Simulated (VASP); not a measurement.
# TiHgO3 (R-3c) in VASP: further runs

Runs on TiHgO3. Level: r2SCAN. Tasks: single point.

Program: VASP 6.6.1. These are calculated values, not measurements. Logs are shortened: lines on timing, memory, paths and dates and some standing lists are left out, and cuts for length are marked.

### Step 1. The cell of the first run

The structure is trigonal, space group R-3c (No. 167). The conventional cell has a = 5.385 Å, b = 5.385 Å, c = 13.642 Å, α = 90.00°, β = 90.00°, γ = 120.00°. Within 2.6 Å of Ti (site symmetry -3) lie 6 O at 1.98 Å. Within 3.0 Å of Hg (site symmetry 32) lie 9 O at 2.24 to 2.79 Å. Within 2.6 Å of O (site symmetry 2) lie 2 Ti at 1.98 Å and 1 Hg at 2.24 Å.

### Step 2. Single point, r2SCAN

File POSCAR:

```
TiHgO3
1.0
    2.6924578676      1.5544912747      4.5471885250
   -2.6924578676      1.5544912747      4.5471885250
    0.0000000000     -3.1089825492      4.5471885251
Ti Hg O
2 2 6
Direct
    0.0000000000      0.0000000000      0.0000000000
    0.5000000000      0.5000000000      0.5000000000
    0.2500000000      0.2500000000      0.2500000000
    0.7500000000      0.7500000000      0.7500000000
    0.6665988145      0.8334011855      0.2500000000
    0.2500000000      0.6665988145      0.8334011855
    0.8334011855      0.2500000000      0.6665988145
    0.7500000000      0.3334011855      0.1665988145
    0.3334011855      0.1665988145      0.7500000000
    0.1665988145      0.7500000000      0.3334011855
```

File INCAR.step1:

```
SYSTEM = TiHgO3
ALGO = Normal ; EDIFF = 1E-5
ENCUT = 660 ; GGA = PE
GGA_COMPAT = .FALSE. ; ISMEAR = 0
LASPH = .TRUE. ; LCHARG = .FALSE.
LREAL = .FALSE. ; LWAVE = .TRUE.
NBANDS = 53 ; NELM = 120
PREC = Accurate ; SIGMA = 0.02
```

File INCAR.step2:

```
SYSTEM = TiHgO3
ALGO = Normal ; EDIFF = 1E-6
ENCUT = 660 ; GGA_COMPAT = .FALSE.
ISIF = 2 ; ISMEAR = 0
ISTART = 1 ; LASPH = .TRUE.
LCHARG = .TRUE. ; LELF = .TRUE.
LMIXTAU = .TRUE. ; LREAL = .FALSE.
LVHAR = .TRUE. ; LWAVE = .FALSE.
METAGGA = R2SCAN ; NBANDS = 53
NELM = 120 ; PREC = Accurate
SIGMA = 0.02
```

File KPOINTS:

```
k-points
0
G
  6 6 6
  0 0 0
```

Potentials or basis: VASP PAW PBE potentials, release 64 (Ti_sv, Hg, O).

On the command line:

```bash
$ cat potpaw_PBE.64/Ti_sv/POTCAR potpaw_PBE.64/Hg/POTCAR potpaw_PBE.64/O/POTCAR > POTCAR
$ cp INCAR.step1 INCAR
$ mpirun -np 1 vasp_std > vasp.out
$ cp INCAR.step2 INCAR
$ mpirun -np 1 vasp_std > vasp.out
```

OUTCAR:

```text
SYSTEM = TiHgO3
   EDIFF = 1E-6
   ENCUT = 660
   ISIF = 2
   ISMEAR = 0
   ISTART = 1
   LASPH = .TRUE.
   LREAL = .FALSE.
   METAGGA = R2SCAN
   NELM = 120
   PREC = Accurate

 ion  position               nearest neighbor table
   1  0.000  0.000  0.000-   5 1.98   9 1.98   8 1.98   6 1.98   7 1.98  10 1.98   4 3.31   4 3.31
                             3 3.31   3 3.31   4 3.31   3 3.31
   2  0.500  0.500  0.500-   5 1.98   9 1.98   7 1.98  10 1.98   6 1.98   8 1.98   3 3.31   3 3.31
                             4 3.31   4 3.31   3 3.31   4 3.31
   3  0.250  0.250  0.250-   6 2.24   7 2.24   5 2.24   8 2.79  10 2.79  10 2.79   8 2.79   9 2.79
                             9 2.79   2 3.31   1 3.31   2 3.31   1 3.31   2 3.31   1 3.31   4 3.85
   4  0.750  0.750  0.750-   8 2.24  10 2.24   9 2.24   7 2.79   6 2.79   7 2.79   6 2.79   5 2.79
                             5 2.79   1 3.31   2 3.31   1 3.31   2 3.31   1 3.31   2 3.31   3 3.85
   5  0.667  0.833  0.250-   1 1.98   2 1.98   3 2.24   4 2.79   4 2.79
   6  0.250  0.667  0.833-   1 1.98   2 1.98   3 2.24   4 2.79   4 2.79
   7  0.833  0.250  0.667-   2 1.98   1 1.98   3 2.24   4 2.79   4 2.79
   8  0.750  0.333  0.167-   1 1.98   2 1.98   4 2.24   3 2.79   3 2.79
   9  0.333  0.167  0.750-   1 1.98   2 1.98   4 2.24   3 2.79   3 2.79
  10  0.167  0.750  0.333-   2 1.98   1 1.98   4 2.24   3 2.79   3 2.79

  LATTYP: Found a trigonal (rhomboedric) cell.
 ALAT       =     5.5084204609
 COS(alpha) =     0.5221697258

  Lattice vectors:

 A1 = (   2.6924578676,   1.5544912747,   4.5471885250)
 A2 = (  -2.6924578676,   1.5544912747,   4.5471885250)
 A3 = (   0.0000000000,  -3.1089825492,   4.5471885251)

Analysis of symmetry for initial positions (statically):
=====================================================================
 Subroutine PRICEL returns:
 Original cell was already a primitive cell.

 Routine SETGRP: Setting up the symmetry group for a
 trigonal (rhombohedral) supercell.

 Subroutine GETGRP returns: Found 12 space group operations
 (whereof  6 operations were pure point group operations)
 out of a pool of 12 trial point group operations.

The static configuration has the point symmetry S_6 .
 The point group associated with its full space group is D_3d.

Analysis of symmetry for dynamics (positions and initial velocities):
=====================================================================
 Subroutine PRICEL returns:
 Original cell was already a primitive cell.

 Routine SETGRP: Setting up the symmetry group for a
 trigonal (rhombohedral) supercell.

 Subroutine GETGRP returns: Found 12 space group operations
 (whereof  6 operations were pure point group operations)
 out of a pool of 12 trial point group operations.

The dynamic configuration has the point symmetry S_6 .
 The point group associated with its full space group is D_3d.

 Subroutine INISYM returns: Found 12 space group operations
 (whereof  6 operations are pure point group operations),
 and found     1 'primitive' translations

----------------------------------------------------------------------------------------

                                     Primitive cell

  volume of cell :     114.1909

  direct lattice vectors                    reciprocal lattice vectors
     2.692457868  1.554491275  4.547188525     0.185703927  0.107216212  0.073305369
    -2.692457868  1.554491275  4.547188525    -0.185703927  0.107216212  0.073305369
     0.000000000 -3.108982549  4.547188525     0.000000000 -0.214432425  0.073305369

  length of vectors
     5.508420461  5.508420461  5.508420461     0.226616288  0.226616288  0.226616288

  position of ions in fractional coordinates (direct lattice)
     0.000000000  0.000000000  0.000000000
     0.500000000  0.500000000  0.500000000
     0.250000000  0.250000000  0.250000000
     0.750000000  0.750000000  0.750000000
     0.666598814  0.833401186  0.250000000
     0.250000000  0.666598814  0.833401186
     0.833401186  0.250000000  0.666598814
     0.750000000  0.333401186  0.166598814
     0.333401186  0.166598814  0.750000000
     0.166598814  0.750000000  0.333401186

  ion indices of the primitive-cell ions
   primitive index   ion index
                 1           1
                 2           2
                 3           3
                 4           4
                 5           5
                 6           6
                 7           7
                 8           8
                 9           9
                10          10

----------------------------------------------------------------------------------------

 KPOINTS: k-points

Automatic generation of k-mesh.
 Grid dimensions read from file:
 generate k-points for:    6    6    6

 Generating k-lattice:

  Cartesian coordinates                     Fractional coordinates (reciprocal lattice)
     0.030950655  0.017869369  0.012217562     0.166666667  0.000000000  0.000000000
    -0.030950655  0.017869369  0.012217562     0.000000000  0.166666667  0.000000000
     0.000000000 -0.035738737  0.012217562    -0.000000000 -0.000000000  0.166666667

  Length of vectors
     0.037769381  0.037769381  0.037769381

  Shift w.r.t. Gamma in fractional coordinates (k-lattice)
     0.000000000  0.000000000  0.000000000

 Subroutine IBZKPT returns following result:
 ===========================================

 Found     32 irreducible k-points:

 Following reciprocal coordinates:
            Coordinates               Weight
  0.000000  0.000000  0.000000      1.000000
  0.166667 -0.000000  0.000000      6.000000
  0.333333 -0.000000 -0.000000      6.000000
  0.500000  0.000000 -0.000000      3.000000
  0.166667  0.166667  0.000000      6.000000
  0.333333  0.166667 -0.000000     12.000000
[... 16 lines left out ...]
  0.500000  0.500000  0.166667      6.000000
 -0.333333  0.500000  0.166667     12.000000
 [... further k-points ...]
   k-points           NKPTS =     32   k-points in BZ     NKDIM =     32   number of bands    NBANDS=     53
   number of dos      NEDOS =    301   number of ions     NIONS =     10
   total plane-waves  NPLWV = 110592
   dimension x,y,z NGX =    48 NGY =   48 NGZ =   48
   dimension x,y,z NGXF=    96 NGYF=   96 NGZF=   96
   ions per type =               2   2   6
   NGX,Y,Z   is equivalent  to a cutoff of  14.49, 14.49, 14.49 a.u.
   NGXF,Y,Z  is equivalent  to a cutoff of  28.97, 28.97, 28.97 a.u.
 SYSTEM =  TiHgO3
   PREC   = accura    normal or accurate (medium, high low for compatibility)
   ISTART =      1    job   : 0-new  1-cont  2-samecut
   ICHARG =      0    charge: 1-file 2-atom 10-const
   ISPIN  =      1    spin polarized calculation?
   LNONCOLLINEAR =      F non collinear calculations
   LSORBIT =      F    spin-orbit coupling
   LASPH  =      T    aspherical Exc in radial PAW
   ENCUT  =  660.0 eV  48.51 Ry    6.96 a.u.  11.54 11.54 11.54*2*pi/ulx,y,z
   NELM   =    120;   NELMIN=  2; NELMDL=  0     # of ELM steps
   EDIFF  = 0.1E-05   stopping-criterion for ELM
   LREAL  =      F    real-space projection
   EDIFFG = 0.1E-04   stopping-criterion for IOM
   NSW    =      0    number of steps for IOM
   IBRION =     -1    ionic relax: 0-MD 1-quasi-New 2-CG
   NFREE  =      0    steps in history (QN), initial steepest desc. (CG)
   ISIF   =      2    stress and relaxation
   ISYM   =      2    0-nonsym 1-usesym 2-fastsym
   POTIM  = 0.5000    time-step for ionic-motion
   TEBEG  =    0.0;   TEEND  =   0.0 temperature during run
   PSTRESS=    0.0 pullay stress
   NELECT =      84.0000    total number of electrons
   NUPDOWN=      -1.0000    fix difference up-down
   EMIN   =  10.00;   EMAX   =-10.00  energy-range for DOS
   EFERMI =   0.00;   METHOD = LEGACY
   ISMEAR =     0;   SIGMA  =   0.02  broadening in eV -4-tet -1-fermi 0-gaus
   EFERMI_NEDOS =   21; number of points for ismear=-14 and -15
   IALGO  =     38    algorithm
   IMIX   =      4    mixing-type and parameters
     AMIX     =   0.40;   BMIX     =  1.00
     AMIX_MAG =   1.60;   BMIX_MAG =  1.00
  volume/ion in A,a.u.               =      11.42        77.06
  Fermi-wavevector in a.u.,A,eV,Ry     =   1.477829  2.792691 29.714823  2.183978
  Thomas-Fermi vector in A             =   2.592185
   LORBIT       =      0    0 simple, 1 ext, 2 COOP (PROOUT), +10 PAW based schemes
   METAGGA = R2SCAN    functional components
   LHFCALC =     F    Hartree Fock is set to
   AEXX    =    0.0000 exact exchange contribution
   IVDW    =     0    specifies the selected vdW correction
   LEPSILON=     F    determine dielectric tensor
   LRPA    =     F    only Hartree local field effects (RPA)
 non-spin polarized calculation
 Gauss-broadening in eV      SIGMA  =   0.02
  energy-cutoff  :      660.00
  volume of cell :      114.19
 maximum number of plane-waves:      4417
 NGX is ok and might be reduce to    48
   NGX = 23   NGY = 23   NGZ = 23

 number of electron      83.9999994 magnetization

 Free energy of the ion-electron system (eV)
  ---------------------------------------------------
  ext. energy  EPLUGINS =         0.00000000
  ---------------------------------------------------
  free energy    TOTEN  =      -181.35546281 eV

  energy without entropy =     -181.35546281  energy(sigma->0) =     -181.35546281

 E-fermi :   3.8309     XC(G=0): -12.4803

 val. band max:        3.6073245766   @ k =   0.0000   0.0000   0.0000
 cond. band min:       5.4342491205   @ k =   0.0000   0.0000   0.0000
 fundamental gap:      1.8269245439
 Fermi energy:         3.8308973354

 k-point     1 :       0.0000    0.0000    0.0000
  band No.  band energies     occupation
      1     -55.4873      2.00000
      2     -55.4818      2.00000
      3     -30.7254      2.00000
      4     -30.7254      2.00000
      5     -30.6920      2.00000
      6     -30.6564      2.00000
[... 45 lines left out ...]
     52       8.4754      0.00000
     53      11.4696      0.00000

 k-point     2 :       0.1667   -0.0000    0.0000
  band No.  band energies     occupation
      1     -55.4870      2.00000
      2     -55.4821      2.00000
      3     -30.7210      2.00000
      4     -30.7209      2.00000
      5     -30.6872      2.00000
      6     -30.6614      2.00000
[... 45 lines left out ...]
     52       8.5543      0.00000
     53      11.2337      0.00000

 k-point     3 :       0.3333   -0.0000   -0.0000
  band No.  band energies     occupation
      1     -55.4859      2.00000
      2     -55.4831      2.00000
      3     -30.7088      2.00000
      4     -30.7084      2.00000
      5     -30.6746      2.00000
      6     -30.6740      2.00000
[... 45 lines left out ...]
     52       9.0366      0.00000
     53      10.6332      0.00000
[... 1065 lines left out ...]
 k-point    23 :       0.5000    0.5000    0.1667
  band No.  band energies     occupation
      1     -55.4853      2.00000
      2     -55.4837      2.00000
      3     -30.7234      2.00000
      4     -30.7185      2.00000
      5     -30.7055      2.00000
      6     -30.6590      2.00000
[... 45 lines left out ...]
     52       9.3438      0.00000
     53       9.9261      0.00000

 k-point    24 :      -0.3333    0.5000    0.1667
  band No.  band energies     occupation
      1     -55.4850      2.00000
      2     -55.4841      2.00000
      3     -30.7238      2.00000
      4     -30.7231      2.00000
      5     -30.6974      2.00000
      6     -30.6660      2.00000
[... 45 lines left out ...]
     52       9.2388      0.00000
     53      10.1210      0.00000

 [... further k-points ...]
[... 5 lines left out ...]
  --------------------------------------------------------------------------------------
  -------------------------------------------------------------------------------------
  Total        1.0981191      1.0981191      0.6972554     -0.0000000     -0.0000000      0.0000000
  in kB       15.4073734     15.4073734      9.7829773     -0.0000000     -0.0000000      0.0000000
  external PRESSURE =      13.5325747 kB  Pullay stress =       0.0000000 kB

 VOLUME and BASIS-vectors are now :
 -----------------------------------------------------------------------------
  energy-cutoff  :      660.00
  volume of cell :      114.19
      direct lattice vectors                 reciprocal lattice vectors
     2.692457868  1.554491275  4.547188525     0.185703927  0.107216212  0.073305369
    -2.692457868  1.554491275  4.547188525    -0.185703927  0.107216212  0.073305369
     0.000000000 -3.108982549  4.547188525     0.000000000 -0.214432425  0.073305369

 POSITION                                       TOTAL-FORCE (eV/Angst)
 -----------------------------------------------------------------------------------
      0.00000      0.00000      0.00000         0.000000      0.000000     -0.000000
      0.00000      0.00000      6.82078         0.000000      0.000000     -0.000000
      0.00000      0.00000      3.41039         0.000000      0.000000     -0.000000
      0.00000      0.00000     10.23117         0.000000     -0.000000     -0.000000
     -0.44911      1.55449      7.95758         0.053914      0.000000      0.000000
     -1.12167     -1.16618      7.95758        -0.026957      0.046690     -0.000000
      1.57078     -0.38831      7.95758        -0.026957     -0.046690      0.000000
      1.12167      1.16618      5.68399         0.026957     -0.046690      0.000000
      0.44911     -1.55449      5.68399        -0.053914      0.000000      0.000000
     -1.57078      0.38831      5.68399         0.026957      0.046690     -0.000000
 -----------------------------------------------------------------------------------
    total drift:                               -0.000000      0.000000     -0.000000

  FREE ENERGIE OF THE ION-ELECTRON SYSTEM (eV)
  ---------------------------------------------------
  free  energy   TOTEN  =      -181.3554628094 eV

  energy  without entropy=     -181.3554628094  energy(sigma->0) =     -181.35546281
```

It took 56 min on 1 thread of Oxide Virtual Turin-like, shared host; peak memory 0.48 GiB.

Results:

```
Free energy            : -181.3555 eV
Pressure               : 1.4 GPa
Largest force          : 0.054 eV/Å
Band gap on the k mesh : 1.83 eV
```

Forces on the atoms (eV/Å):
```
Ti   0.000  0.000  0.000
Ti   0.000  0.000  0.000
Hg   0.000  0.000  0.000
Hg   0.000  0.000  0.000
O    0.054  0.000  0.000
O   -0.027  0.047  0.000
O   -0.027 -0.047  0.000
O    0.027 -0.047  0.000
O   -0.054  0.000  0.000
O    0.027  0.047  0.000
```

Caveat: the PAW data sets were made with another functional, which shifts forces and pressure a little; spin-orbit coupling is left out, which moves the levels of the heavy elements.

### Step 3. Single point, r2SCAN

POSCAR is that of step 2.

File INCAR.step1:

```
  ALGO = Normal
  EDIFF = 1E-5
  ENCUT = 660
  GGA = PE
  GGA_COMPAT = F
  ISMEAR = 0
  LASPH = T
  LCHARG = F
  LREAL = F
  LWAVE = T
  NBANDS = 53
  NELM = 120
  PREC = Accurate
  SIGMA = 0.02
```

File INCAR.step2:

```
  ALGO = Normal
  EDIFF = 1E-6
  ENCUT = 660
  GGA_COMPAT = F
  ISIF = 2
  ISMEAR = 0
  ISTART = 1
  LASPH = T
  LCHARG = T
  LELF = T
  LMIXTAU = T
  LREAL = F
  LVHAR = T
  LWAVE = F
  METAGGA = R2SCAN
  NBANDS = 53
  NELM = 120
  PREC = Accurate
  SIGMA = 0.02
```

File KPOINTS:

```
k-points
0
Gamma
  6 6 6
```

Potentials or basis: VASP PAW PBE potentials, release 64 (Ti_sv, Hg, O).

On the command line:

```bash
$ cat potpaw_PBE.64/Ti_sv/POTCAR potpaw_PBE.64/Hg/POTCAR potpaw_PBE.64/O/POTCAR > POTCAR
$ cp INCAR.step1 INCAR
$ mpirun -np 1 vasp_std > vasp.out
$ cp INCAR.step2 INCAR
$ mpirun -np 1 vasp_std > vasp.out
```

Run time: 53 min. Hardware: 1 thread of Oxide Virtual Turin-like, shared host; peak memory 0.48 GiB.

The run converged. Its results:

* Free energy: -181.3555 eV
* Pressure: 1.4 GPa
* Largest force: 0.054 eV/Å
* Band gap on the k mesh: 1.83 eV

Forces in eV/Å, atoms in the order of the input:
```
Ti   0.000  0.000  0.000
Ti   0.000  0.000  0.000
Hg   0.000  0.000  0.000
Hg   0.000  0.000  0.000
O    0.054  0.000  0.000
O   -0.027  0.047  0.000
O   -0.027 -0.047  0.000
O    0.027 -0.047  0.000
O   -0.054  0.000  0.000
O    0.027  0.047  0.000
```

Stress tensor (GPa, compression positive):
```
1.54 0.00 0.00
0.00 1.54 0.00
0.00 0.00 0.98
```

Levels at points of the mesh, in eV from the valence-band top:
```
           k point  band 39  band 40  band 41  band 42  band 43  band 44  band 45  band 46
(0.00, 0.00, 0.00)    -0.52    -0.52     0.00     0.00     1.83     2.38     2.38     2.46
(0.50, 0.00, 0.00)    -0.67    -0.67    -0.46    -0.46     2.73     2.73     3.39     3.39
(0.50, 0.50, 0.00)    -0.77    -0.67    -0.53    -0.42     2.29     2.89     3.40     3.58
(0.50, 0.50, 0.50)    -0.47    -0.47    -0.47    -0.47     2.83     2.83     3.56     3.56
```

Caveat: the PAW data sets were made with another functional, which shifts forces and pressure a little; spin-orbit coupling is left out, which moves the levels of the heavy elements.
